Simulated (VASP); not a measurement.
# VF3 (R-3c) in VASP: single point with PBEsol+U

Aim: the single point of VF3 with PBEsol+U.

Everything below comes from runs of VASP 6.6.1. Logs are shortened: lines on timing, memory, paths and dates and some standing lists are left out, and cuts for length are marked.

## Step 1: The cell of the first run

The structure is trigonal, space group R-3c (No. 167). Conventional cell: a = 5.168 Å, b = 5.168 Å, c = 13.438 Å, α = 90.00°, β = 90.00°, γ = 120.00°. Within 2.6 Å of V (site symmetry -3) lie 6 F at 1.94 Å. Within 2.6 Å of F (site symmetry 2) lie 2 V at 1.94 Å.

## Step 2: Single point, PBEsol+U, collinear spin, ferromagnetic start

INCAR

```
SYSTEM = VF3
PREC     = Accurate       ! precision mode
ENCUT    = 520            ! plane-wave cutoff, eV
EDIFF    = 1E-6           ! SCF threshold, eV
ISMEAR   = -1             ! smearing method
SIGMA    = 0.02           ! smearing width, eV
LREAL    = .False.        ! projectors in reciprocal space
LASPH    = .True.         ! aspherical terms in the spheres
NELM     = 150            ! most SCF steps
ALGO     = Normal         ! electronic algorithm
ISIF     = 2              ! what is computed and relaxed
LWAVE    = .False.        ! write WAVECAR
LCHARG   = .False.        ! write CHGCAR
ISPIN    = 2              ! spin polarisation
MAGMOM   = 2 2 0 0 0 0 0 0 ! initial moments
LORBIT   = 11             ! projections on sites
LMAXMIX  = 4              ! l up to which the mixer works
LDAU     = .True.         ! DFT+U
LDAUTYPE = 2            
LDAUL    = 2 -1           ! shell
LDAUU    = 2 0            ! U, eV
LDAUJ    = 0 0          
LDAUPRINT= 1            
GGA      = PS             ! functional
NBANDS   = 48             ! bands
```

KPOINTS

```
regular mesh
0
Gamma
  5 5 5
  0 0 0
```

POSCAR

```
VF3
1.0
    2.5840000000      1.4918730956      4.4793333333
   -2.5840000000      1.4918730956      4.4793333333
    0.0000000000     -2.9837461912      4.4793333333
V F
2 6
Direct
    0.0000000000      0.0000000000      0.0000000000
    0.5000000000      0.5000000000      0.5000000000
    0.6453312885      0.2500000000      0.8546687115
    0.2500000000      0.8546687115      0.6453312885
    0.8546687115      0.6453312885      0.2500000000
    0.3546687115      0.7500000000      0.1453312885
    0.7500000000      0.1453312885      0.3546687115
    0.1453312885      0.3546687115      0.7500000000
```

Potentials or basis: VASP PAW PBE potentials, release 64 (V_sv, F).

On the command line:

```
cat potpaw_PBE.64/V_sv/POTCAR potpaw_PBE.64/F/POTCAR > POTCAR
mpirun -np 1 vasp_std > vasp.out
```

OUTCAR:

```text
SYSTEM = VF3
   PREC = Accurate
   ENCUT = 520
   EDIFF = 1E-6
   ISMEAR = -1
   LREAL = .False.
   LASPH = .True.
   NELM = 150
   ISIF = 2
   ISPIN = 2
   LORBIT = 11
   GGA = PS

 ion  position               nearest neighbor table
   1  0.000  0.000  0.000-   3 1.94   6 1.94   4 1.94   7 1.94   5 1.94   8 1.94
   2  0.500  0.500  0.500-   4 1.94   7 1.94   6 1.94   3 1.94   5 1.94   8 1.94
   3  0.645  0.250  0.855-   1 1.94   2 1.94
   4  0.250  0.855  0.645-   2 1.94   1 1.94
   5  0.855  0.645  0.250-   1 1.94   2 1.94
   6  0.355  0.750  0.145-   1 1.94   2 1.94
   7  0.750  0.145  0.355-   2 1.94   1 1.94
   8  0.145  0.355  0.750-   1 1.94   2 1.94

  LATTYP: Found a trigonal (rhomboedric) cell.
 ALAT       =     5.3821156104
 COS(alpha) =     0.5389914611

  Lattice vectors:

 A1 = (   2.5840000000,   1.4918730956,   4.4793333333)
 A2 = (  -2.5840000000,   1.4918730956,   4.4793333333)
 A3 = (   0.0000000000,  -2.9837461912,   4.4793333333)

Analysis of symmetry for initial positions (statically):
=====================================================================
 Subroutine PRICEL returns:
 Original cell was already a primitive cell.

 Routine SETGRP: Setting up the symmetry group for a
 trigonal (rhombohedral) supercell.

 Subroutine GETGRP returns: Found 12 space group operations
 (whereof  6 operations were pure point group operations)
 out of a pool of 12 trial point group operations.

The static configuration has the point symmetry S_6 .
 The point group associated with its full space group is D_3d.

Analysis of symmetry for dynamics (positions and initial velocities):
=====================================================================
 Subroutine PRICEL returns:
 Original cell was already a primitive cell.

 Routine SETGRP: Setting up the symmetry group for a
 trigonal (rhombohedral) supercell.

 Subroutine GETGRP returns: Found 12 space group operations
 (whereof  6 operations were pure point group operations)
 out of a pool of 12 trial point group operations.

The dynamic configuration has the point symmetry S_6 .
 The point group associated with its full space group is D_3d.

Analysis of structural, dynamic, and magnetic symmetry:
=====================================================================
 Subroutine PRICEL returns:
 Original cell was already a primitive cell.

 Routine SETGRP: Setting up the symmetry group for a
 trigonal (rhombohedral) supercell.

 Subroutine GETGRP returns: Found 12 space group operations
 (whereof  6 operations were pure point group operations)
 out of a pool of 12 trial point group operations.

The overall configuration has the point symmetry S_6 .
 The point group associated with its full space group is D_3d.

 Subroutine INISYM returns: Found 12 space group operations
 (whereof  6 operations are pure point group operations),
 and found     1 'primitive' translations

----------------------------------------------------------------------------------------

                                     Primitive cell

  volume of cell :     103.6070

  direct lattice vectors                    reciprocal lattice vectors
     2.584000000  1.491873096  4.479333333     0.193498452  0.111716383  0.074415836
    -2.584000000  1.491873096  4.479333333    -0.193498452  0.111716383  0.074415836
     0.000000000 -2.983746191  4.479333333     0.000000000 -0.223432767  0.074415836

  length of vectors
     5.382115610  5.382115610  5.382115610     0.235499295  0.235499295  0.235499295

[... 145 lines left out ...]
 -0.0000 -0.0351  0.0000  0.0475  0.0874

 occupancies and eigenvectors

  o =  0.0469  v =  0.0000  0.0000  0.0000  0.0000  0.0000 -0.4915 -0.0013 -0.0000 -0.5657  0.6621      0.0000  0.0000  0.0000  0.0000  0.0000  0.0000  0.0000  0.0000  0.0000  0.0000
  o =  0.0469  v =  0.0000  0.0000  0.0000  0.0000  0.0000  0.6621  0.5657 -0.0000 -0.0013  0.4915      0.0000  0.0000  0.0000  0.0000  0.0000  0.0000  0.0000  0.0000  0.0000  0.0000
  o =  0.0606  v =  0.0000  0.0000  0.0000  0.0000  0.0000  0.0000  0.0000  1.0000 -0.0000  0.0000      0.0000  0.0000  0.0000  0.0000  0.0000  0.0000  0.0000  0.0000  0.0000  0.0000
  o =  0.0986  v = -0.0000 -0.0000 -1.0000  0.0000  0.0000  0.0000  0.0000  0.0000  0.0000  0.0000      0.0000  0.0000  0.0000  0.0000  0.0000  0.0000  0.0000  0.0000  0.0000  0.0000
  o =  0.1734  v =  0.0000  0.0000  0.0000  0.0000  0.0000  0.3362 -0.0002 -0.0000 -0.8246 -0.4550      0.0000  0.0000  0.0000  0.0000  0.0000  0.0000  0.0000  0.0000  0.0000  0.0000
  o =  0.1734  v =  0.0000  0.0000  0.0000  0.0000  0.0000 -0.4550  0.8246 -0.0000 -0.0002 -0.3362      0.0000  0.0000  0.0000  0.0000  0.0000  0.0000  0.0000  0.0000  0.0000  0.0000
  o =  0.2081  v =  0.4108 -0.0002 -0.0000 -0.7505 -0.5177  0.0000  0.0000  0.0000  0.0000  0.0000      0.0000  0.0000  0.0000  0.0000  0.0000  0.0000  0.0000  0.0000  0.0000  0.0000
  o =  0.2081  v =  0.5177 -0.7505  0.0000  0.0002  0.4108  0.0000  0.0000  0.0000  0.0000  0.0000      0.0000  0.0000  0.0000  0.0000  0.0000  0.0000  0.0000  0.0000  0.0000  0.0000
  o =  0.9280  v =  0.4664  0.0001 -0.0000  0.6609 -0.5880  0.0000  0.0000  0.0000  0.0000  0.0000      0.0000  0.0000  0.0000  0.0000  0.0000  0.0000  0.0000  0.0000  0.0000  0.0000
  o =  0.9280  v = -0.5880 -0.6609 -0.0000  0.0001 -0.4664  0.0000  0.0000  0.0000  0.0000  0.0000      0.0000  0.0000  0.0000  0.0000  0.0000  0.0000  0.0000  0.0000  0.0000  0.0000

atom =   2  type =  1  l = 2

 onsite density matrix

spin component  1

  0.6136 -0.2798 -0.0000  0.2219  0.0000
 -0.2798  0.5225  0.0000 -0.0000  0.2219
 -0.0000  0.0000  0.0986  0.0000  0.0000
  0.2219 -0.0000  0.0000  0.5225  0.2798
  0.0000  0.2219  0.0000  0.2798  0.6136

spin component  2

  0.0874  0.0475  0.0000 -0.0351  0.0000
  0.0475  0.1329 -0.0000 -0.0000 -0.0351
  0.0000 -0.0000  0.0606 -0.0000  0.0000
 -0.0351 -0.0000 -0.0000  0.1329 -0.0475
  0.0000 -0.0351  0.0000 -0.0475  0.0874

 occupancies and eigenvectors

  o =  0.0469  v =  0.0000  0.0000  0.0000  0.0000  0.0000  0.4900 -0.0000 -0.0000  0.5657  0.6632      0.0000  0.0000  0.0000  0.0000  0.0000  0.0000  0.0000  0.0000  0.0000  0.0000
  o =  0.0469  v =  0.0000  0.0000  0.0000  0.0000  0.0000  0.6632 -0.5657  0.0000 -0.0000 -0.4900      0.0000  0.0000  0.0000  0.0000  0.0000  0.0000  0.0000  0.0000  0.0000  0.0000
  o =  0.0606  v =  0.0000  0.0000  0.0000  0.0000  0.0000 -0.0000 -0.0000 -1.0000 -0.0000 -0.0000      0.0000  0.0000  0.0000  0.0000  0.0000  0.0000  0.0000  0.0000  0.0000  0.0000
  o =  0.0986  v =  0.0000 -0.0000 -1.0000 -0.0000  0.0000  0.0000  0.0000  0.0000  0.0000  0.0000      0.0000  0.0000  0.0000  0.0000  0.0000  0.0000  0.0000  0.0000  0.0000  0.0000
  o =  0.1734  v =  0.0000  0.0000  0.0000  0.0000  0.0000  0.3361  0.0000  0.0000 -0.8246  0.4550      0.0000  0.0000  0.0000  0.0000  0.0000  0.0000  0.0000  0.0000  0.0000  0.0000
  o =  0.1734  v =  0.0000  0.0000  0.0000  0.0000  0.0000 -0.4550 -0.8246  0.0000 -0.0000  0.3361      0.0000  0.0000  0.0000  0.0000  0.0000  0.0000  0.0000  0.0000  0.0000  0.0000
  o =  0.2081  v = -0.4106 -0.0000 -0.0000  0.7505 -0.5178  0.0000  0.0000  0.0000  0.0000  0.0000      0.0000  0.0000  0.0000  0.0000  0.0000  0.0000  0.0000  0.0000  0.0000  0.0000
  o =  0.2081  v = -0.5178 -0.7505  0.0000 -0.0000  0.4106  0.0000  0.0000  0.0000  0.0000  0.0000      0.0000  0.0000  0.0000  0.0000  0.0000  0.0000  0.0000  0.0000  0.0000  0.0000
  o =  0.9280  v =  0.4663  0.0000  0.0000  0.6609  0.5881  0.0000  0.0000  0.0000  0.0000  0.0000      0.0000  0.0000  0.0000  0.0000  0.0000  0.0000  0.0000  0.0000  0.0000  0.0000
  o =  0.9280  v = -0.5881  0.6609  0.0000 -0.0000  0.4663  0.0000  0.0000  0.0000  0.0000  0.0000      0.0000  0.0000  0.0000  0.0000  0.0000  0.0000  0.0000  0.0000  0.0000  0.0000

 number of electron      67.9999966 magnetization       3.9999994

 Free energy of the ion-electron system (eV)
  ---------------------------------------------------
  ext. energy  EPLUGINS =         0.00000000
  ---------------------------------------------------
  free energy    TOTEN  =       -51.33181889 eV

  energy without entropy =      -51.33181879  energy(sigma->0) =      -51.33181884

 E-fermi :   2.0544     XC(G=0):  -9.6517

 val. band max:        1.8116491119   @ k =   0.0000   0.0000   0.0000
 cond. band min:       2.2665067412   @ k =   0.0000   0.0000   0.0000
 fundamental gap:      0.4548576293
 Fermi energy:         2.0543527576

 spin component 1

 k-point     1 :       0.0000    0.0000    0.0000
  band No.  band energies     occupation
      1     -63.6371      1.00000
      2     -63.6327      1.00000
      3     -37.8776      1.00000
      4     -37.8206      1.00000
      5     -37.5082      1.00000
      6     -37.5082      1.00000
[... 920 lines left out ...]
     45      11.9978      0.00000
     46      13.0485      0.00000
 Fermi energy:         2.0543527576

 spin component 2

 k-point     1 :       0.0000    0.0000    0.0000
  band No.  band energies     occupation
      1     -61.7156      1.00000
      2     -61.7106      1.00000
      3     -36.4183      1.00000
      4     -36.3493      1.00000
      5     -35.4259      1.00000
      6     -35.4259      1.00000
[... 920 lines left out ...]
     45      12.2549      0.00000
     46      13.3384      0.00000
 [bands above 46 left out]

------------------------ aborting loop because EDIFF is reached ----------------------------------------

  FORCE on cell =-STRESS in cart. coord.  units (eV):
  Direction    XX          YY          ZZ          XY          YZ          ZX
  --------------------------------------------------------------------------------------
  -------------------------------------------------------------------------------------
  Total        0.2775608      0.2775608      0.4977180     -0.0000000      0.0000000      0.0000000
  in kB        4.2921969      4.2921969      7.6967068     -0.0000000      0.0000000      0.0000000
  external PRESSURE =       5.4270336 kB  Pullay stress =       0.0000000 kB

 VOLUME and BASIS-vectors are now :
 -----------------------------------------------------------------------------
  energy-cutoff  :      520.00
  volume of cell :      103.61
      direct lattice vectors                 reciprocal lattice vectors
     2.584000000  1.491873096  4.479333333     0.193498452  0.111716383  0.074415836
    -2.584000000  1.491873096  4.479333333    -0.193498452  0.111716383  0.074415836
     0.000000000 -2.983746191  4.479333333     0.000000000 -0.223432767  0.074415836

 POSITION                                       TOTAL-FORCE (eV/Angst)
 -----------------------------------------------------------------------------------
      0.00000      0.00000      0.00000         0.000000      0.000000      0.000000
      0.00000      0.00000      6.71900         0.000000     -0.000000      0.000000
      1.02154     -1.21439      7.83883        -0.030505     -0.052837      0.000000
     -1.56246     -0.27748      7.83883        -0.030505      0.052837      0.000000
      0.54093      1.49187      7.83883         0.061010      0.000000      0.000000
     -1.02154      1.21439      5.59917         0.030505      0.052837      0.000000
      1.56246      0.27748      5.59917         0.030505     -0.052837      0.000000
     -0.54093     -1.49187      5.59917        -0.061010     -0.000000     -0.000000
 -----------------------------------------------------------------------------------
    total drift:                                0.000000      0.000000     -0.000000

  FREE ENERGIE OF THE ION-ELECTRON SYSTEM (eV)
  ---------------------------------------------------
  free  energy   TOTEN  =       -51.3318188909 eV

  energy  without entropy=      -51.3318187875  energy(sigma->0) =      -51.33181884

 total charge

# of ion       s       p       d       tot
------------------------------------------
    1        2.205   6.225   2.844  11.274
    2        2.205   6.225   2.844  11.274
    3        1.734   4.373   0.000   6.107
    4        1.734   4.373   0.000   6.107
    5        1.734   4.373   0.000   6.107
    6        1.734   4.373   0.000   6.107
    7        1.734   4.373   0.000   6.107
    8        1.734   4.373   0.000   6.107
--------------------------------------------------
tot         14.813  38.689   5.688  59.190

 magnetization (x)

# of ion       s       p       d       tot
------------------------------------------
    1        0.012   0.013   1.865   1.889
    2        0.012   0.013   1.865   1.889
    3       -0.001   0.004   0.000   0.004
    4       -0.001   0.004   0.000   0.004
    5       -0.001   0.004   0.000   0.004
    6       -0.001   0.004   0.000   0.004
    7       -0.001   0.004   0.000   0.004
    8       -0.001   0.004   0.000   0.004
--------------------------------------------------
tot          0.020   0.050   3.729   3.799
```

It took 5.3 min on 1 thread of AMD EPYC 7R13 (Zen 3), shared host; peak memory 0.32 GiB.

What came out:

```yaml
Free_energy: -51.3318 eV
Pressure: 0.5 GPa
Largest_force: 0.061 eV/Å
Band_gap_on_the_k_mesh: 0.45 eV
Net_moment: 4.00 μB per cell
Site_moments: V +1.89; F +0.00 μB
Valence_electrons_inside_the_program's_atomic_spheres: V 11.27; F 6.11
```

Forces on the atoms (eV/Å):
```
V    0.000  0.000  0.000
V    0.000  0.000  0.000
F   -0.031 -0.053  0.000
F   -0.031  0.053  0.000
F    0.061  0.000  0.000
F    0.031  0.053  0.000
F    0.031 -0.053  0.000
F   -0.061  0.000  0.000
```

Eigenvalues of the final occupation matrices:
| site | spin | trace | eigenvalues |
| --- | --- | --- | --- |
| site 1 d | 1 | 2.37 | 0.10 0.21 0.21 0.93 0.93 |
| site 1 d | 2 | 0.50 | 0.05 0.05 0.06 0.17 0.17 |
| site 2 d | 1 | 2.37 | 0.10 0.21 0.21 0.93 0.93 |
| site 2 d | 2 | 0.50 | 0.05 0.05 0.06 0.17 0.17 |

Caveat: the PAW data sets were made with another functional, which shifts forces and pressure a little.
